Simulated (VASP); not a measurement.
Write the native input for VASP 6.6.1 that does the following.

* Task: density of states
* Functional: vdW-DF2
* Potentials or basis: VASP PAW PBE potentials, release 64 (Lu_3, C), 4f in core
* Cutoff: 520 eV
* k mesh: 7 × 7 × 7
* Occupations: gaussian, width 0.01 eV
* Spin: spin-orbit coupling, no magnetisation
* k mesh for the DOS: 11 × 11 × 11
* Occupations for the DOS: tetrahedron
* Further INCAR settings: ALGO = Normal; EDIFF = 1e-07

The system is LuC2.

```xyz
3
Lattice="-1.7621 2.3455 2.4439 1.8448 -2.3048 2.4653 1.7210 2.2735 -2.4048" Properties=species:S:1:pos:R:3 pbc="T T T"
Lu    0.0000    0.0000    0.0000
C     1.7681    1.6462    0.0443
C     0.0356    0.6680    2.4601
```

The cell comes from a database or a generator and needn't be the stable form of this composition.

The cell isn't the ideal one: cell strained at random at fixed volume.

These files were run (other wordings do the same):

POSCAR

```
LuC2
1.0
   -1.7620770000      2.3454880000      2.4439110000
    1.8447610000     -2.3047830000      2.4652550000
    1.7210080000      2.2735330000     -2.4047930000
Lu C
1 2
Cartesian
    0.0000000000      0.0000000000      0.0000000000
    1.7681084898      1.6462294705      0.0443050696
    0.0355835102      0.6680085295      2.4600679304
```

INCAR.step1

```
SYSTEM = LuC2
  PREC = Accurate
  ENCUT = 520
  EDIFF = 1E-7
  ISMEAR = 0
  SIGMA = 0.01
  LREAL = .False.
  LASPH = .True.
  NELM = 80
  ALGO = Normal
  ISIF = 2
  LWAVE = .False.
  LCHARG = .True.
  MAGMOM = 0 0 0 0 0 0 0 0 0
  LSORBIT = .True.
  GGA_COMPAT = .False.
  GGA = ML
  LUSE_VDW = .True.
  AGGAC = 0.0
  ZAB_VDW = -1.8867
```

KPOINTS.step1

```
regular mesh
0
Gamma
  7 7 7
  0 0 0
```

INCAR.step2

```
SYSTEM = LuC2
  PREC = Accurate
  ENCUT = 520
  EDIFF = 1E-7
  ISMEAR = -5
  SIGMA = 0.01
  LREAL = .False.
  LASPH = .True.
  NELM = 80
  ALGO = Normal
  ISIF = 2
  LWAVE = .False.
  LCHARG = .False.
  MAGMOM = 0 0 0 0 0 0 0 0 0
  LORBIT = 11
  LSORBIT = .True.
  GGA_COMPAT = .False.
  GGA = ML
  LUSE_VDW = .True.
  AGGAC = 0.0
  ZAB_VDW = -1.8867
  NEDOS = 1001
  ICHARG = 11
```

KPOINTS.step2

```
regular mesh
0
Gamma
  11 11 11
  0 0 0
```

Potentials or basis: VASP PAW PBE potentials, release 64 (Lu_3, C), 4f in core.

Command:

```bash
$ cat potpaw_PBE.64/Lu_3/POTCAR potpaw_PBE.64/C/POTCAR > POTCAR
$ cp INCAR.step1 INCAR
$ cp KPOINTS.step1 KPOINTS
$ mpirun -np 1 vasp_ncl > vasp.out
$ cp INCAR.step2 INCAR
$ cp KPOINTS.step2 KPOINTS
$ mpirun -np 1 vasp_ncl > vasp.out
```

It gave:

The valence electrons inside the program's atomic spheres are Lu 8.11; C 2.57.

Run time: 24 min on 1 thread of Intel(R) Xeon(R) Platinum 8375C CPU @ 2.90GHz (Ice Lake), on a shared host, peak memory 1.2 GiB.
